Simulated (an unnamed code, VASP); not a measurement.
## SiO2 (amorphous SiO2): VASP beside the unnamed code

Aim: how closely do two programs agree when they are given the same cell, functional and k mesh? Of the first pair: The structure shown is the start of the unnamed-code relaxation below; VASP solves that cell, so the two are compared at the walk's first step.

Calculated with the unnamed code; plane waves, with VASP 6.6.1 beside it; PBE.

## 1. The starting structure

The cell holds 84 atoms: 28 Si and 56 O. Cell: a = 10.829 Å, b = 10.829 Å, c = 10.829 Å, α = 90.0°, β = 90.0°, γ = 90.0°. As first built, before any earlier steps moved the atoms or strained the cell (in the runner's words): 84 atoms (28 Si, 56 O) placed at random at 2.2 g/cm^3, melted at 4000 K for 10 ps at fixed volume with the Buckingham and Coulomb pair potential of Guillot and Sator (Geochim. Cosmochim. Acta 71, 1249 (2007)) with the boron terms of Wang et al. (J. Non-Cryst. Solids 498, 294 (2018)). Quenched from 4000 K to 300 K at 100 K/ps and fixed volume, held 5 ps, then minimised at fixed cell.

## 2. The unnamed code: relaxation, PBE

The unnamed code runs on its default PAW (the set named soft_2) files.

The two programs are compared at the cell with which this relaxation starts, whose forces are those of its first step.

The input, input.yaml:

```yaml
crystal:
  lattice:
    - [10.8288, 0.0, 0.0]
    - [0.0, 10.8288, 0.0]
    - [0.0, 0.0, 10.8288]
  atoms:
    - { symbol: Si, position: [0.47335, 0.52109, 0.26701] }
    - { symbol: Si, position: [0.66045, 0.95587, 0.90848] }
    - { symbol: Si, position: [0.74527, 0.90153, 0.16089] }
    - { symbol: Si, position: [0.89486, 0.1338, 0.14624] }
    - { symbol: Si, position: [0.10767, 0.52023, 0.96737] }
    - { symbol: Si, position: [0.28403, 0.16762, 0.34917] }
    - { symbol: Si, position: [0.75295, 0.60649, 0.2062] }
    - { symbol: Si, position: [0.90516, 0.33174, 0.57971] }
    - { symbol: Si, position: [0.44036, 0.37812, 0.00851] }
    - { symbol: Si, position: [0.06101, 0.84366, 0.7515] }
    - { symbol: Si, position: [0.12166, 0.75306, 0.47922] }
    - { symbol: Si, position: [0.81747, 0.49386, 0.93232] }
    - { symbol: Si, position: [0.11993, 0.32881, 0.1812] }
    - { symbol: Si, position: [0.73273, 0.55468, 0.67352] }
    - { symbol: Si, position: [0.70335, 0.23995, 0.99424] }
    - { symbol: Si, position: [0.47186, 0.53739, 0.54938] }
    - { symbol: Si, position: [0.79392, 0.08356, 0.48954] }
    - { symbol: Si, position: [0.16358, 0.19046, 0.61239] }
    - { symbol: Si, position: [0.28701, 0.1448, 0.88102] }
    - { symbol: Si, position: [0.05903, 0.01409, 0.4256] }
    - { symbol: Si, position: [0.3527, 0.57628, 0.81162] }
    - { symbol: Si, position: [0.38641, 0.85863, 0.91046] }
    - { symbol: Si, position: [0.98893, 0.5115, 0.36599] }
    - { symbol: Si, position: [0.40896, 0.76015, 0.3925] }
    - { symbol: Si, position: [0.0525, 0.02953, 0.95776] }
    - { symbol: Si, position: [0.78186, 0.84011, 0.66737] }
    - { symbol: Si, position: [0.54507, 0.0208, 0.32982] }
    - { symbol: Si, position: [0.14912, 0.78147, 0.01842] }
    - { symbol: O, position: [0.66224, 0.07338, 0.41383] }
    - { symbol: O, position: [0.75542, 0.89821, 0.01021] }
    - { symbol: O, position: [0.80143, 0.95126, 0.56555] }
    - { symbol: O, position: [0.74267, 0.75843, 0.20746] }
    - { symbol: O, position: [0.12063, 0.64085, 0.06164] }
    - { symbol: O, position: [0.12151, 0.77011, 0.8681] }
    - { symbol: O, position: [0.0407, 0.86581, 0.41817] }
    - { symbol: O, position: [0.91494, 0.81631, 0.7343] }
    - { symbol: O, position: [0.44843, 0.47238, 0.41175] }
    - { symbol: O, position: [0.38117, 0.72662, 0.83035] }
    - { symbol: O, position: [0.29373, 0.8235, 0.02564] }
    - { symbol: O, position: [0.74585, 0.69879, 0.62496] }
    - { symbol: O, position: [0.21434, 0.53731, 0.86182] }
    - { symbol: O, position: [0.7341, 0.5596, 0.82489] }
    - { symbol: O, position: [0.04044, 0.27851, 0.62588] }
    - { symbol: O, position: [0.33728, 0.99828, 0.86368] }
    - { symbol: O, position: [0.966, 0.51851, 0.91587] }
    - { symbol: O, position: [0.92751, 0.08697, 0.41409] }
    - { symbol: O, position: [0.13235, 0.39248, 0.04477] }
    - { symbol: O, position: [0.12559, 0.79115, 0.62616] }
    - { symbol: O, position: [0.26196, 0.76793, 0.42554] }
    - { symbol: O, position: [0.85702, 0.9967, 0.19997] }
    - { symbol: O, position: [0.93762, 0.39339, 0.44536] }
    - { symbol: O, position: [0.57809, 0.31856, 0.0176] }
    - { symbol: O, position: [0.81003, 0.21284, 0.56919] }
    - { symbol: O, position: [0.79335, 0.34359, 0.92882] }
    - { symbol: O, position: [0.2397, 0.1847, 0.74212] }
    - { symbol: O, position: [0.25152, 0.22226, 0.48981] }
    - { symbol: O, position: [0.06877, 0.9067, 0.0464] }
    - { symbol: O, position: [0.66899, 0.10736, 0.92615] }
    - { symbol: O, position: [0.87023, 0.56997, 0.29383] }
    - { symbol: O, position: [0.0594, 0.98347, 0.81403] }
    - { symbol: O, position: [0.42538, 0.11612, 0.32915] }
    - { symbol: O, position: [0.61791, 0.97478, 0.20321] }
    - { symbol: O, position: [0.52772, 0.89391, 0.9451] }
    - { symbol: O, position: [0.17639, 0.05773, 0.34048] }
    - { symbol: O, position: [0.62349, 0.54254, 0.25232] }
    - { symbol: O, position: [0.69193, 0.9036, 0.77099] }
    - { symbol: O, position: [0.08367, 0.44699, 0.26876] }
    - { symbol: O, position: [0.4737, 0.6835, 0.50641] }
    - { symbol: O, position: [0.93065, 0.10292, 0.00032] }
    - { symbol: O, position: [0.05867, 0.61944, 0.44731] }
    - { symbol: O, position: [0.17005, 0.12066, 0.97436] }
    - { symbol: O, position: [0.42097, 0.66467, 0.27471] }
    - { symbol: O, position: [0.1074, 0.05532, 0.56535] }
    - { symbol: O, position: [0.42062, 0.4444, 0.14654] }
    - { symbol: O, position: [0.60625, 0.50331, 0.60892] }
    - { symbol: O, position: [0.36327, 0.25926, 0.94693] }
    - { symbol: O, position: [0.48053, 0.89148, 0.37901] }
    - { symbol: O, position: [0.00661, 0.22623, 0.18857] }
    - { symbol: O, position: [0.76551, 0.20892, 0.12928] }
    - { symbol: O, position: [0.43731, 0.49162, 0.90653] }
    - { symbol: O, position: [0.24183, 0.26439, 0.24181] }
    - { symbol: O, position: [0.8415, 0.4512, 0.64808] }
    - { symbol: O, position: [0.78088, 0.55172, 0.06746] }
    - { symbol: O, position: [0.37591, 0.53444, 0.66742] }
kpoints:
  mp_grid: { grid: [1, 1, 1] }
hamiltonian:
  xc: pbe
scf:
  occupations: { method: fermi_dirac, width: 0.025 }
output:
  forces: true
relax:
  f_tol: 0.04
  max_steps: 250
  cell: {}
```

Command:

```bash
$ dft run input.yaml --threads 4 --pin off --max-ram 8192MiB --backend cpu --events-out ev --progress --plain --runs-dir out
```

Numbers of over 12 decimals in the logs are rounded to 6 here.

Output:

```text
Engine: dft, aarch64-unknown-linux-gnu
Pseudopotentials: kind: paw
Pseudopotential: Si, paw, valence charge 4, recommended cutoff 420 eV (normal), Si.paw
Pseudopotential: O, paw, valence charge 6, recommended cutoff 420 eV (normal), O.paw
Functional definition: PBE
  parameter kappa = 0.804
  parameter beta = 0.066725
  exchange = pbe_x(kappa = kappa, mu = beta*pi^2/3)
  correlation = pbe_c(beta = beta)
Crystal: 84 atoms, lattice volume = 1269.817 Å³
Basis set: ecut = 420 eV, 24837 PW (Γ), exchange–correlation on 150×150×150 points (8 copies of the dense FFT grid, shifted against one another)
Bands: 308, of which v1, the nominal top of the filled ones, is band 224 counted from 1 (223 counted from 0)
Symmetry: 1 space group operations
Space group: P1 (ITA 1), of the structure as read, at distance tolerance 1.1e-4 Å
k-points: 1
Non-local potential: Si, projectors of the file, l = 0: 2, l = 1: 2, l = 2: 2
Non-local potential: O, projectors of the file, l = 0: 2, l = 1: 2, l = 2: 1
PAW form: soft (Blöchl's): semilocal exchange-correlation on the pseudo side does not see the compensation charge
PAW one-centre angular grid: Si, 110 points (default); XC on 64 Gauss nodes
PAW one-centre angular grid: O, 110 points (default); XC on 64 Gauss nodes
Initial density: superposition of atomic densities (neutral atoms: chi_scale 0, normalization atom), corrected by the library's trained network
Initial wavefunctions: pseudopotential atomic-orbital guess
Functional: x = pbe(κ = 0.804, μ = 0.219515), c = pbe(β = 0.066725)
SCF iter   1: F=—  HF=-49663.684615 eV  |F-HF|=—  |Δ(HF+E_count)|=         —  Δρ=2.04e-3  dr2=4.68e-2  ethr=1.77e-3  ⟨swp⟩=7.0  Hψ=1534  notcnv=0  defer=42
preconditioner: auto → Resta (q_TF=auto, 2.293 Å⁻¹)  ε∞=2.9  [insulator: Δε(μ)=4.457 eV  Ē_g=15.936 eV  σ=0.025 eV  W_gap=1.00  n_scr=250 (ndim 8)  ℏωp=22.1 eV  f_vac=0.241  D(μ)=0.00/eV (n_scr^D=0)  ε∞_Penn≈2.9]
SCF iter   2: F=—  HF=-49663.682890 eV  |F-HF|=—  |Δ(HF+E_count)|=   1.73e-3  Δρ=9.95e-4  dr2=9.98e-3  ethr=1.04e-5  ⟨swp⟩=2.0  Hψ=482  notcnv=0  defer=75
SCF iter   3: F=—  HF=-49663.686687 eV  |F-HF|=—  |Δ(HF+E_count)|=   3.80e-3  Δρ=3.95e-4  dr2=2.39e-3  ethr=2.23e-6  ⟨swp⟩=2.0  Hψ=410  notcnv=0  defer=75
SCF iter   4: F=—  HF=-49663.686827 eV  |F-HF|=—  |Δ(HF+E_count)|=   1.40e-4  Δρ=1.11e-4  dr2=2.09e-4  ethr=5.34e-7  ⟨swp⟩=2.0  Hψ=396  notcnv=0  defer=75
SCF iter   5: F=—  HF=-49663.686808 eV  |F-HF|=—  |Δ(HF+E_count)|=   1.88e-5  Δρ=6.77e-5  dr2=4.58e-5  ethr=4.67e-8  ⟨swp⟩=2.0  Hψ=401  notcnv=0  defer=75
SCF iter   6: F=—  HF=-49663.684590 eV  |F-HF|=—  |Δ(HF+E_count)|=   2.22e-3  Δρ=1.76e-5  dr2=3.79e-6  ethr=1.02e-8  ⟨swp⟩=2.0  Hψ=518  notcnv=0  defer=75
SCF iter   7: F=—  HF=-49663.684589 eV  |F-HF|=—  |Δ(HF+E_count)|=   8.63e-7  Δρ=5.99e-6  dr2=5.00e-7  ethr=8.45e-10  ⟨swp⟩=2.0  Hψ=404  notcnv=0  defer=75
SCF iter   8: F=—  HF=-49663.684588 eV  |F-HF|=—  |Δ(HF+E_count)|=   2.81e-7  Δρ=3.83e-6  dr2=1.56e-7  ethr=2.23e-11  ⟨swp⟩=4.0  Hψ=931  notcnv=0
SCF iter   9: F=-49663.684588 eV  HF=-49663.684588 eV  |F-HF|=1.59e-8  |Δ(HF+E_count)|=   8.16e-8  Δρ=7.76e-7  dr2=9.95e-9  ethr=2.23e-11  ⟨swp⟩=4.0  Hψ=923  notcnv=0
SCF 1 converged in 9 iterations: F = -49663.684588 eV  dr2 = 9.95e-9
  greatest PAW one-centre occupation: 0.866 electrons in one spin orbital (limit 2), on the O atom at site 68 (counted from 0), in its partial waves of l = 0
relax step   1: F+E_penalty+E_count = -49663.68458840 eV  Δ(F+E_penalty+E_count) = +0.000e0 eV  max|allowed force component| = 2.582e0 eV/Å  Δτ_max = 0.0000 Å  P = -3.967 GPa  Ω = 1269.817 Å³  (9 SCF iters, dr2 threshold 1.00e-7 eV, accepted)
Crystal: 84 atoms, lattice volume = 1247.903 Å³
Basis set: ecut = 420 eV, 24393 PW (Γ), exchange–correlation on 150×150×150 points (8 copies of the dense FFT grid, shifted against one another)
Initial density: handed on by an earlier stage of this run
Initial wavefunctions: those handed on with the density
iter 1 solved again at ethr=1.06e-4 eV; its pass at ethr=3.10e-3 eV (dr2=4.73e-1 eV) is discarded
SCF iter   1: F=—  HF=-49665.912303 eV  |F-HF|=—  |Δ(HF+E_count)|=         —  Δρ=7.72e-3  dr2=4.73e-1  ethr=1.06e-4  ⟨swp⟩=9.0  Hψ=1527  notcnv=0  defer=1
preconditioner: auto → Resta (q_TF=auto, 2.300 Å⁻¹)  ε∞=2.9  [insulator: Δε(μ)=4.825 eV  Ē_g=16.158 eV  σ=0.025 eV  W_gap=1.00  n_scr=250 (ndim 8)  ℏωp=22.2 eV  f_vac=0.232  D(μ)=0.00/eV (n_scr^D=0)  ε∞_Penn≈2.9]
SCF iter   2: F=—  HF=-49665.825755 eV  |F-HF|=—  |Δ(HF+E_count)|=   8.65e-2  Δρ=3.91e-3  dr2=1.04e-1  ethr=1.06e-4  ⟨swp⟩=3.0  Hψ=555  notcnv=0  defer=77
SCF iter   3: F=—  HF=-49665.818268 eV  |F-HF|=—  |Δ(HF+E_count)|=   7.49e-3  Δρ=1.33e-3  dr2=1.65e-2  ethr=2.32e-5  ⟨swp⟩=2.0  Hψ=406  notcnv=0  defer=77
SCF iter   4: F=—  HF=-49665.816425 eV  |F-HF|=—  |Δ(HF+E_count)|=   1.84e-3  Δρ=2.66e-4  dr2=7.94e-4  ethr=3.68e-6  ⟨swp⟩=2.0  Hψ=449  notcnv=0  defer=77
[...]
atom  62  O      0.00141140    -0.00029498    -0.00071085
  atom  63  O     -0.00081895    -0.00091472    -0.00117324
  atom  64  O      0.00273944     0.00239867    -0.00132908
  atom  65  O     -0.00275088    -0.00148436    -0.00027960
  atom  66  O      0.00314247     0.00080387    -0.00242178
  atom  67  O      0.00043429    -0.00095687    -0.00059634
  atom  68  O      0.00041682    -0.00402668     0.00035905
  atom  69  O     -0.00165904     0.00166821     0.00348142
  atom  70  O     -0.00221921    -0.00322356    -0.00301884
  atom  71  O      0.00116626     0.00083009     0.00107610
  atom  72  O      0.00232242    -0.00657406    -0.00350474
  atom  73  O     -0.00012779     0.00012421    -0.00195327
  atom  74  O      0.00002419     0.00242828     0.00636990
  atom  75  O     -0.00505340    -0.00008966    -0.00271637
  atom  76  O      0.00217232     0.00140625     0.00267148
  atom  77  O      0.00021720     0.00117819    -0.00041612
  atom  78  O      0.00090921     0.00061563    -0.00057148
  atom  79  O      0.00317480    -0.00254912     0.00250801
  atom  80  O      0.00162671    -0.00246260     0.00290925
  atom  81  O     -0.00125304     0.00121245    -0.00132702
  atom  82  O     -0.00001129    -0.00050156    -0.00094682
  atom  83  O     -0.00150263     0.00173869     0.00669701
  atom  84  O     -0.00041902    -0.00092820    -0.00235811
  max |Σ_I F_I| component: 6.06e-5 eV/Å
--- Stress (GPa, compression-positive) ---
       -0.001319       0.000527      -0.001371
        0.000526      -0.003439      -0.000434
       -0.001372      -0.000435      -0.001812
  P = ⅓ Tr σ = -0.0022 GPa (-0.022 kbar)
--- Relaxed structure (8 steps of the walk, 8 accepted, 3 SCFs on fresh bases) ---
  F+E_penalty+E_count = -49667.82946728 eV   max|allowed force component| = 8.155e-3 eV/Å   (the final SCF, on the basis selected at the relaxed cell)
  cell:  # Å, volume = 1190.1421 Å³
    - [10.849075, -0.168263, -0.066358]
    - [-0.168263, 10.195662, -0.310175]
    - [-0.066358, -0.310175, 10.772127]
  atoms:
    - { symbol: Si, position: [0.488925, 0.518041, 0.274768] }
    - { symbol: Si, position: [0.653973, 0.950806, 0.906865] }
    - { symbol: Si, position: [0.725982, 0.907464, 0.166241] }
    - { symbol: Si, position: [0.888624, 0.139650, 0.134522] }
    - { symbol: Si, position: [0.111422, 0.510888, 0.967442] }
    - { symbol: Si, position: [0.279063, 0.172741, 0.355512] }
    - { symbol: Si, position: [0.759596, 0.606670, 0.208953] }
    - { symbol: Si, position: [0.913352, 0.339830, 0.574829] }
    - { symbol: Si, position: [0.449049, 0.385246, 0.00764401] }
    - { symbol: Si, position: [0.056673, 0.831264, 0.746700] }
    - { symbol: Si, position: [0.129246, 0.753937, 0.484966] }
    - { symbol: Si, position: [0.823733, 0.497395, 0.928033] }
    - { symbol: Si, position: [0.120579, 0.329994, 0.187485] }
    - { symbol: Si, position: [0.729338, 0.550442, 0.675724] }
    - { symbol: Si, position: [0.702378, 0.250325, 0.986497] }
    - { symbol: Si, position: [0.473841, 0.524859, 0.555882] }
    - { symbol: Si, position: [0.795062, 0.080725, 0.493593] }
    - { symbol: Si, position: [0.166322, 0.211556, 0.611711] }
    - { symbol: Si, position: [0.284819, 0.146488, 0.871026] }
    - { symbol: Si, position: [0.058273, 0.015440, 0.432277] }
    - { symbol: Si, position: [0.345321, 0.559401, 0.806343] }
    - { symbol: Si, position: [0.377259, 0.860321, 0.889694] }
    - { symbol: Si, position: [0.986132, 0.510382, 0.368517] }
    - { symbol: Si, position: [0.413800, 0.755298, 0.415298] }
    - { symbol: Si, position: [0.053347, 0.027453, 0.954049] }
    - { symbol: Si, position: [0.782886, 0.833426, 0.662464] }
    - { symbol: Si, position: [0.538948, 0.024911, 0.347689] }
    - { symbol: Si, position: [0.150254, 0.783389, 0.00293788] }
    - { symbol: O, position: [0.660216, 0.092558, 0.424014] }
    - { symbol: O, position: [0.734084, 0.889522, 0.015754] }
    - { symbol: O, position: [0.789979, 0.940482, 0.557903] }
    - { symbol: O, position: [0.738354, 0.764882, 0.222995] }
    - { symbol: O, position: [0.132631, 0.642801, 0.064654] }
    - { symbol: O, position: [0.109346, 0.748109, 0.857674] }
    - { symbol: O, position: [0.040040, 0.856682, 0.419680] }
    - { symbol: O, position: [0.917273, 0.788716, 0.707591] }
    - { symbol: O, position: [0.458516, 0.454313, 0.411954] }
    - { symbol: O, position: [0.366781, 0.720643, 0.804450] }
    - { symbol: O, position: [0.293929, 0.836407, 0.012803] }
    - { symbol: O, position: [0.723824, 0.691755, 0.611079] }
    - { symbol: O, position: [0.208548, 0.510618, 0.851953] }
    - { symbol: O, position: [0.740047, 0.573545, 0.828023] }
    - { symbol: O, position: [0.051930, 0.312871, 0.629230] }
    - { symbol: O, position: [0.335511, 0.998611, 0.829888] }
    - { symbol: O, position: [0.972255, 0.511955, 0.910450] }
    - { symbol: O, position: [0.923937, 0.080247, 0.413510] }
    - { symbol: O, position: [0.135423, 0.382197, 0.047303] }
    - { symbol: O, position: [0.147564, 0.800415, 0.631564] }
    - { symbol: O, position: [0.264617, 0.761757, 0.423869] }
    - { symbol: O, position: [0.843988, 1.007565, 0.202450] }
    - { symbol: O, position: [0.928315, 0.381415, 0.431820] }
    - { symbol: O, position: [0.589582, 0.343230, 0.017740] }
[...]
- { symbol: O, position: [0.481236, 0.899847, 0.417711] }
    - { symbol: O, position: [0.00630513, 0.221616, 0.197399] }
    - { symbol: O, position: [0.768199, 0.229064, 0.121331] }
    - { symbol: O, position: [0.439000, 0.502183, 0.910170] }
    - { symbol: O, position: [0.245428, 0.268503, 0.243966] }
    - { symbol: O, position: [0.850725, 0.465169, 0.645688] }
    - { symbol: O, position: [0.789310, 0.558260, 0.066107] }
    - { symbol: O, position: [0.368688, 0.498486, 0.663064] }
```

Run time: 88 s. Hardware: 4 threads of Arm Neoverse V2, shared host; peak memory 1.4 GiB.

(Part 1 of 2 ends here.)

[Lines on the potential files, build, host, timing and source positions are cut from VASP's logs without a mark.]

[Logs are printed without paths, hosts, clocks, repeated set-up lines and the standing remarks that a program may print on its own settings, such as how far it seeks lower states.]

[Hosts, paths, dates, database ids (printed as entryN), source tags and the programs' standing remarks are cut or masked in the printed files.]

[VASP runs that did not converge can be left out without a line of their own.]
